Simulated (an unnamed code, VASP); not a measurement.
# SnPt3 in two plane-wave programs, part 2 of 2

Aim: how closely do two programs agree when they are given the same cell, functional and k mesh? The cell is taken from a series of runs on this material, whose earlier steps may have relaxed, scaled, displaced or heated it; both programs get it as it stands.

VASP 6.6.1 and the unnamed code.

So far. Step 2 (VASP: single point, PBEsol): The run ends at a pressure of 1.14 GPa. Step 3 (unnamed code: single point, PBEsol): The run ends at a pressure of 1.19 GPa.

### 5. VASP: zone-centre phonons, PBEsol

Level of this step: PBEsol; plane waves and PAW (Sn_d, Pt) (VASP).

Second derivatives magnify differences that forces hide, and they need a tight electronic threshold. The cell compared in this pair holds 64.30 Å³, against 64.00 Å³ for the pair before.

INCAR reads:

```
SYSTEM = SnPt3
PREC = Accurate
ENCUT = 500
EDIFF = 1E-08
NELM = 120
ISMEAR = 1
SIGMA = 0.2
LREAL = .FALSE.
ALGO = Normal
GGA = PS
NBANDS = 28
LASPH = .TRUE.
LORBIT = 11
LWAVE = .FALSE.
LCHARG = .FALSE.
ISIF = 2
IBRION = 8
GGA_COMPAT = .FALSE.
```

POSCAR reads:

```
SnPt3
1.0
    4.0063054515      0.0000000000      0.0000000000
    0.0000000000      4.0063054515      0.0000000000
    0.0000000000      0.0000000000      4.0063054515
Sn Pt
1 3
Direct
    0.0000000000      0.0000000000      0.0000000000
    0.0000000000      0.5000000000      0.5000000000
    0.5000000000      0.0000000000      0.5000000000
    0.5000000000      0.5000000000      0.0000000000
```

KPOINTS reads:

```
Automatic mesh
0
Gamma
4 4 4
0 0 0
```

Potentials, in the order of the species: Sn_d and Pt (PBE family, release 64).

Launch:

```console
mpirun -np 1 vasp_std
```

Numbers of over 12 decimals in the logs are rounded to 6 here.

The log of the run:

```text
[banner, memory and clock lines left out]
running    1 mpi-ranks, on    1 nodes
[...]
[... a notice as in an earlier step ...]

 LDA part: xc-table for (Slater+PW92), standard interpolation
 POSCAR, INCAR and KPOINTS ok, starting setup
[...]
entering main loop
       N       E                     dE             d eps       ncg     rms          rms(c)
DAV:   1     0.411824465705E+03    0.41182E+03   -0.20842E+04   596   0.206E+03
DAV:   2     0.182190279928E+02   -0.39361E+03   -0.37850E+03   584   0.547E+02
DAV:   3    -0.261325714665E+02   -0.44352E+02   -0.41862E+02   624   0.139E+02
DAV:   4    -0.278267200839E+02   -0.16941E+01   -0.16672E+01   628   0.279E+01
[...]
DAV:  13    -0.267617253396E+02   -0.48332E-07   -0.62272E-08   636   0.287E-03    0.719E-04
DAV:  14    -0.267617253875E+02   -0.47879E-07   -0.54607E-09   324   0.775E-04    0.869E-05
DAV:  15    -0.267617253857E+02    0.18335E-08   -0.10956E-09   320   0.327E-04
   1 F= -.26761725E+02 E0= -.26759984E+02  d E =-.522356E-02
[...]
RMM:  11    -0.256632405045E+00    0.24624E-06   -0.32431E-09  2116   0.503E-05    0.733E-06
RMM:  12    -0.256632429782E+00   -0.24736E-07   -0.87768E-09  2059   0.253E-05    0.175E-06
RMM:  13    -0.256632439382E+00   -0.96006E-08   -0.56370E-09  1820   0.186E-05    0.712E-07
 first order change of Fermi-energy   0.74111E-03
 force on displaced ion       2 direction 1 : -10.272   0.000   0.000
 Linear response progress:
  Degree of freedom:   3/  3
       N       E                     dE             d eps       ncg     rms          rms(c)
RMM:   1    -0.263600132925E+00   -0.26360E+00   -0.25775E-01  2842   0.247E+00
RMM:   2    -0.258245085525E+00    0.53550E-02   -0.89494E-03  2791   0.453E-01    0.100E-01
RMM:   3    -0.258450843679E+00   -0.20576E-03   -0.25517E-04  2827   0.957E-02    0.589E-02
RMM:   4    -0.258831551765E+00   -0.38071E-03   -0.26497E-04  2897   0.765E-02    0.116E-02
[...]
RMM:  13    -0.258774683589E+00   -0.13517E-07    0.29118E-08  3193   0.201E-05    0.238E-06
RMM:  14    -0.258774702014E+00   -0.18425E-07   -0.41619E-08  2841   0.146E-05    0.580E-07
RMM:  15    -0.258774698833E+00    0.31814E-08   -0.14046E-08  1537   0.131E-05    0.255E-07
 first order change of Fermi-energy   0.68107E-04
 force on displaced ion       2 direction 2 :   0.000  -8.010   0.000
 Linear response finished
```

Parts of OUTCAR (step 5):

```text
  Total        0.0044661      0.0044661      0.0044661      0.0000000     -0.0000000      0.0000000
  in kB        0.1112765      0.1112765      0.1112765      0.0000000     -0.0000000      0.0000000
  external PRESSURE =       0.1112765 kB  Pullay stress =       0.0000000 kB

 POSITION                                       TOTAL-FORCE (eV/Angst)
 -----------------------------------------------------------------------------------
      0.00000      0.00000      0.00000         0.000000      0.000000      0.000000
      0.00000      2.00315      2.00315         0.000000      0.000000      0.000000
      2.00315      0.00000      2.00315         0.000000      0.000000      0.000000
      2.00315      2.00315      0.00000         0.000000      0.000000      0.000000
 -----------------------------------------------------------------------------------
    total drift:                                0.000000      0.000000     -0.000000

[... 1 part as in an earlier step ...]

[... 1 further part left out ...]
```

### 6. The unnamed code: zone-centre phonons, PBEsol

The same cell, functional, mesh and smearing now go to the unnamed code, which takes its cutoff from its data sets.

The cell is taken from a series of runs on this material, whose earlier steps may have relaxed, scaled, displaced or heated it; both programs get it as it stands.

input.yaml reads:

```yaml
crystal:
  lattice:
    - [4.0063054515, 0.0, 0.0]
    - [0.0, 4.0063054515, 0.0]
    - [0.0, 0.0, 4.0063054515]
  atoms:
    - { symbol: Sn, position: [0.0, 0.0, 0.0] }
    - { symbol: Pt, position: [0.0, 0.5, 0.5] }
    - { symbol: Pt, position: [0.5, 0.0, 0.5] }
    - { symbol: Pt, position: [0.5, 0.5, 0.0] }
kpoints:
  mp_grid: { grid: [4, 4, 4] }
hamiltonian:
  xc: pbesol
scf:
  occupations: { method: methfessel_paxton, width: 0.2 }
output:
  eigenvalues: true
phonons:
  method: dfpt
  qmesh: [2, 2, 2]
  temperatures: { t_max: 1000, t_step: 50 }
  qpath:
    path:
      - [[0.0, 0.0, 0.0], [0.0, 0.5, 0.0], [0.5, 0.5, 0.0], [0.0, 0.0, 0.0], [0.5, 0.5, 0.5], [0.0, 0.5, 0.0]]
      - [[0.5, 0.5, 0.5], [0.5, 0.5, 0.0]]
    npoints: 10
  electrical_resistivity:
    mesh: [8, 8, 8]
    temperatures: [20.0, 50.0, 77.0, 100.0, 150.0, 200.0, 300.0, 400.0, 600.0, 800.0]
  superconductivity: { mesh: [8, 8, 8], eliashberg_equations: false }
  electron_occupations: "off"
```

Launch:

```console
dft run input.yaml --threads 4 --pin off --max-ram 10240MiB --backend cpu --events-out ev --progress --plain --runs-dir out
```

The log of the run:

```text
[...]
Crystal: 4 atoms, lattice volume = 64.303 Å³
Basis set: ecut = 420 eV, 1237 PW (Γ), exchange–correlation on 54×54×54 points (8 copies of the dense FFT grid, shifted against one another)
Bands: 41, of which v1, the nominal top of the filled ones, is band 34 counted from 1 (33 counted from 0)
Symmetry: 48 space group operations
k-points: 10 of 64
[...]
SCF iter   1: F=—  HF=-43102.852237 eV  |F-HF|=—  |Δ(HF+E_count)|=         —  Δρ=5.13e-3  dr2=9.32e-3  ethr=1.77e-3  ⟨swp⟩=6.4  Hψ=1524  notcnv=0
[...]
vibrations of 8 cells: unjudged by the run; compare a larger repeat
  the changes of the potential over all sites missed a rigid shift's by 0.00 % (the site terms' by 0.05 %)
  between the force constants' wavevectors the phonons are obtained by Fourier interpolation alone: phonons.electron_occupations is off
[the section on superconductivity is kept apart]
```

Wall time 63 s (4 threads of Arm Neoverse V2, shared host); peak memory 0.85 GiB.

### 7. Side by side

What differs besides the data sets and the points named for the pairs above, as far as they apply: VASP's run holds the zone centre alone; the data sets hold 68 valence electrons in the unnamed code (on its default PAW (the set named soft_2) files) and 44 in VASP. Total energies have different zeros and are not compared.

Both answers:

| quantity | unnamed code | VASP | difference |
| --- | --- | --- | --- |
| optical mode 1 to 3 (cm⁻¹) | 92.7 | 92.5 | +0.24 % |
| optical mode 4 to 6 (cm⁻¹) | 103.6 | 104.5 | -0.82 % |
| optical mode 7 to 9 (cm⁻¹) | 175.6 | 175.9 | -0.19 % |

Modes are paired by rising frequency, not by their patterns, so a pair may set unlike modes beside each other; they are those without the splitting of longitudinal modes.

### 8. What came out

* difference in pressure (single point, PBEsol): 0.057 GPa
* r.m.s. difference of the optical zone-centre modes, each program's sorted by frequency (zone-centre phonons, PBEsol): 0.55 cm⁻¹
* difference in optical mode 4 to 6 (zone-centre phonons, PBEsol): -0.8 %

In words: The difference in pressure is 0.057 GPa (single point, PBEsol), within the 1 GPa picked in this series as the mark of a large difference. The data sets hold unlike numbers of valence electrons (68 in the unnamed code and 44 in VASP), so part of the differences may come from the potentials. Among the rows given in per cent, the largest difference of the zone-centre phonons, PBEsol pair is in optical mode 4 to 6, -0.8 %. How closely two codes agree says nothing of how well the functional describes the real material.

[Lines on the potential files, build, host, timing and source positions are cut from VASP's logs without a mark.]

[Logs are printed without paths, hosts, clocks, repeated set-up lines and the standing remarks that a program may print on its own settings, such as how far it seeks lower states.]

[Hosts, paths, dates, database ids (printed as entryN), source tags and the programs' standing remarks are cut or masked in the printed files.]

[VASP runs that did not converge can be left out without a line of their own.]
